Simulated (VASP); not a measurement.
# LiZn (Fd-3m) in VASP: notebook, part 2 of 2

VASP 6.6.1. Earlier steps stand in the parts before.

## 3. Relaxation of cell and atoms, PBEsol

This run uses another cell than the first one, of 15.14 Å³/atom.

Input file INCAR:

```
PREC     = Accurate       # precision mode
ENCUT    = 600            # plane-wave cutoff, eV
EDIFF    = 1E-6           # SCF threshold, eV
ISMEAR   = -1             # smearing method
SIGMA    = 0.02           # smearing width, eV
LREAL    = F              # projectors in reciprocal space
LASPH    = T              # aspherical terms in the spheres
NELM     = 60             # most SCF steps
ALGO     = Normal         # electronic algorithm
ISIF     = 3              # what is computed and relaxed
LWAVE    = F              # write WAVECAR
LCHARG   = F              # write CHGCAR
GGA      = PS             # functional
IBRION   = 2              # ionic algorithm
NSW      = 80             # ionic steps
EDIFFG   = -0.02          # ionic threshold
```

Input file KPOINTS:

```
Automatic mesh
0
Gamma
  6 6 6
```

Input file POSCAR:

```
LiZn
1.0
    0.0000000000      3.1170000000      3.1170000000
    3.1170000000      0.0000000000      3.1170000000
    3.1170000000      3.1170000000      0.0000000000
Li Zn
2 2
Direct
    0.0000000000      0.0000000000      0.0000000000
    0.2500000000      0.2500000000      0.2500000000
    0.5000000000      0.5000000000      0.5000000000
    0.7500000000      0.7500000000      0.7500000000
```

Potentials or basis: VASP PAW PBE potentials, release 64 (Li_sv, Zn).

Command:

```
cat potpaw_PBE.64/Li_sv/POTCAR potpaw_PBE.64/Zn/POTCAR > POTCAR
mpirun -np 1 vasp_std > vasp.out
```

OUTCAR:

```text
PREC = Accurate
   ENCUT = 600
   EDIFF = 1E-6
   ISMEAR = -1
   LREAL = F
   LASPH = T
   NELM = 60
   ISIF = 3
   GGA = PS
   IBRION = 2
   NSW = 80
   EDIFFG = -0.02

 ion  position               nearest neighbor table
   1  0.000  0.000  0.000-   4 2.70   4 2.70   4 2.70   4 2.70
   2  0.250  0.250  0.250-   3 2.70   3 2.70   3 2.70   3 2.70
   3  0.500  0.500  0.500-   2 2.70   2 2.70   2 2.70   4 2.70   4 2.70   4 2.70   4 2.70   2 2.70

   4  0.750  0.750  0.750-   3 2.70   3 2.70   3 2.70   1 2.70   1 2.70   1 2.70   3 2.70   1 2.70

  LATTYP: Found a face centered cubic cell.
 ALAT       =     6.2340000000

  Lattice vectors:

 A1 = (   0.0000000000,   3.1170000000,   3.1170000000)
 A2 = (   3.1170000000,   0.0000000000,   3.1170000000)
 A3 = (   3.1170000000,   3.1170000000,   0.0000000000)

Analysis of symmetry for initial positions (statically):
=====================================================================
 Subroutine PRICEL returns:
 Original cell was already a primitive cell.

 Routine SETGRP: Setting up the symmetry group for a
 face centered cubic supercell.

 Subroutine GETGRP returns: Found 48 space group operations
 (whereof 24 operations were pure point group operations)
 out of a pool of 48 trial point group operations.

The static configuration has the point symmetry T_d .
 The point group associated with its full space group is O_h .

Analysis of symmetry for dynamics (positions and initial velocities):
=====================================================================
 Subroutine PRICEL returns:
 Original cell was already a primitive cell.

 Routine SETGRP: Setting up the symmetry group for a
 face centered cubic supercell.

 Subroutine GETGRP returns: Found 48 space group operations
 (whereof 24 operations were pure point group operations)
 out of a pool of 48 trial point group operations.

The dynamic configuration has the point symmetry T_d .
 The point group associated with its full space group is O_h .

 Subroutine INISYM returns: Found 48 space group operations
 (whereof 24 operations are pure point group operations),
[... 115 lines left out ...]
   LORBIT       =      0    0 simple, 1 ext, 2 COOP (PROOUT), +10 PAW based schemes
   GGA     = PS    functional components
   LHFCALC =     F    Hartree Fock is set to
   AEXX    =    0.0000 exact exchange contribution
   IVDW    =     0    specifies the selected vdW correction
   LEPSILON=     F    determine dielectric tensor
   LRPA    =     F    only Hartree local field effects (RPA)
 conjugate gradient relaxation of ions
 non-spin polarized calculation
  energy-cutoff  :      600.00
  volume of cell :       60.57
 maximum number of plane-waves:      2085
   NGX = 17   NGY = 17   NGZ = 17

--------------------------------------- Ionic step        1  -------------------------------------------

 number of electron      30.0000023 magnetization

 Free energy of the ion-electron system (eV)
  ---------------------------------------------------
  ext. energy  EPLUGINS =         0.00000000
  ---------------------------------------------------
  free energy    TOTEN  =        -7.82798573 eV

  energy without entropy =       -7.82273221  energy(sigma->0) =       -7.82535897

------------------------ aborting loop because EDIFF is reached ----------------------------------------

  FORCE on cell =-STRESS in cart. coord.  units (eV):
  Direction    XX          YY          ZZ          XY          YZ          ZX
  --------------------------------------------------------------------------------------
  -------------------------------------------------------------------------------------
  Total       -1.2149237     -1.2149237     -1.2149237     -0.0000000      0.0000000     -0.0000000
  in kB      -32.1380245    -32.1380245    -32.1380245     -0.0000000      0.0000000     -0.0000000
  external PRESSURE =     -32.1380245 kB  Pullay stress =       0.0000000 kB
[... 25 lines left out ...]
--------------------------------------- Ionic step        2  -------------------------------------------

 number of electron      30.0000027 magnetization

 E-fermi :   2.0333     XC(G=0):  -9.9808

 val. band max:        2.0281212926   @ k =  -0.1667   0.1667   0.0000
 cond. band min:       2.0556365323   @ k =   0.5000   0.3333   0.1667
 fundamental gap:      0.0275152397
 Fermi energy:         2.0332692196

 k-point     1 :       0.0000    0.0000    0.0000
  band No.  band energies     occupation
      1     -43.2199      2.00000
      2     -43.1608      2.00000
      3      -5.6541      2.00000
      4      -5.2375      2.00000
      5      -5.2375      2.00000
      6      -5.2375      2.00000
[... 454 lines left out ...]
--------------------------------------- Ionic step        5  -------------------------------------------

 number of electron      29.9999983 magnetization

 Free energy of the ion-electron system (eV)
  ---------------------------------------------------
  ext. energy  EPLUGINS =         0.00000000
  ---------------------------------------------------
  free energy    TOTEN  =        -7.87917127 eV

  energy without entropy =       -7.87145606  energy(sigma->0) =       -7.87531366

 E-fermi :   2.2084     XC(G=0): -10.1345

 val. band max:        2.2009510086   @ k =  -0.1667   0.1667   0.0000
 cond. band min:       2.2262265444   @ k =   0.5000   0.3333   0.1667
 fundamental gap:      0.0252755358
 Fermi energy:         2.2083860988

 k-point     1 :       0.0000    0.0000    0.0000
  band No.  band energies     occupation
      1     -42.9864      2.00000
      2     -42.9194      2.00000
      3      -5.6342      2.00000
      4      -5.1298      2.00000
      5      -5.1298      2.00000
      6      -5.1298      2.00000
[... 372 lines left out ...]
  FREE ENERGIE OF THE ION-ELECTRON SYSTEM (eV)
  ---------------------------------------------------
  free  energy   TOTEN  =        -7.8791712727 eV

  energy  without entropy=       -7.8714560553  energy(sigma->0) =       -7.87531366

 reached required accuracy - stopping structural energy minimisation
```

OSZICAR:

```text
N       E                     dE             d eps       ncg     rms          rms(c)
DAV:   1     0.146784597320E+03    0.14678E+03   -0.15475E+04   608   0.224E+03
DAV:   2     0.147129059372E+01   -0.14531E+03   -0.14234E+03   608   0.372E+02
DAV:   3    -0.786978951062E+01   -0.93411E+01   -0.92591E+01   981   0.855E+01
[... 46 lines left out ...]
DAV:   5    -0.787919025992E+01   -0.62518E-04   -0.92798E-04   673   0.256E-01    0.485E-02
DAV:   6    -0.787918271153E+01    0.75484E-05   -0.21147E-04   940   0.134E-01    0.218E-02
DAV:   7    -0.787917432769E+01    0.83838E-05   -0.49439E-05   709   0.112E-01    0.996E-03
DAV:   8    -0.787917164336E+01    0.26843E-05   -0.16833E-06   546   0.953E-03    0.212E-03
DAV:   9    -0.787917127271E+01    0.37065E-06   -0.11377E-06   313   0.145E-02
   5 F= -.78791713E+01 E0= -.78753137E+01  d E =-.511855E-01
```

CONTCAR:

```text
LiZn
   1.00000000000000
    -0.0000000000000000    3.0348465476953099    3.0348465476953099
     3.0348465476953099    0.0000000000000000    3.0348465476953099
     3.0348465476953099    3.0348465476953099    0.0000000000000000
  Li              Zn
     2     2
Direct
     0.0000000000000000    0.0000000000000000    0.0000000000000000
     0.2500000000000000    0.2500000000000000    0.2500000000000000
     0.5000000000000000    0.5000000000000000    0.5000000000000000
     0.7500000000000000    0.7500000000000000    0.7500000000000000

  0.00000000E+00  0.00000000E+00  0.00000000E+00
  0.00000000E+00  0.00000000E+00  0.00000000E+00
  0.00000000E+00  0.00000000E+00  0.00000000E+00
  0.00000000E+00  0.00000000E+00  0.00000000E+00
```

Wall time 88 s (1 thread of Intel Xeon Platinum 8488C (Sapphire Rapids), shared host); peak memory 0.22 GiB.

Results:

| Property | Result |
| --- | --- |
| Free energy | -7.8792 eV |
| Relaxed volume | 13.98 Å³/atom |
| Relaxed cell | a = 4.292 Å, b = 4.292 Å, c = 4.292 Å, α = 60.00°, β = 60.00°, γ = 60.00° |
| Space group after relaxing (to 0.1 Å) | Fd-3m (No. 227) |
| Energy gained by relaxing | 12.8 meV/atom |
| Ionic steps | 5 |
| Pressure after relaxing | 0.0 GPa |
| Band gap on the k mesh | zero (bands 15 and 16 overlap by 5.00 eV) |

Step by step:
| step | energy change (eV) | largest force (eV/Å) | pressure (GPa) | volume (Å³) |
| --- | --- | --- | --- | --- |
| 1 | 0.0000 | 0.0000 | -3.21 | 60.57 |
| 2 | -0.0401 | 0.0000 | -1.51 | 57.94 |
| 3 | -0.0501 | 0.0000 | -0.52 | 56.48 |
| 4 | -0.0381 | 0.0000 | 2.17 | 53.64 |
| 5 | -0.0512 | 0.0000 | -0.05 | 55.90 |

Final structure:
```
Li Zn
1.0
     0.00000    3.03485    3.03485
     3.03485    0.00000    3.03485
     3.03485    3.03485    0.00000
Li Zn
2 2
Direct
  0.00000 0.00000 0.00000
  0.25000 0.25000 0.25000
  0.50000 0.50000 0.50000
  0.75000 0.75000 0.75000
```

Caveat: the cutoff is under 1.25 times the usual one of these potentials, so pressure, stress and relaxed cells hold a basis-set (Pulay) error; the PAW data sets were made with another functional, which shifts forces and pressure a little.
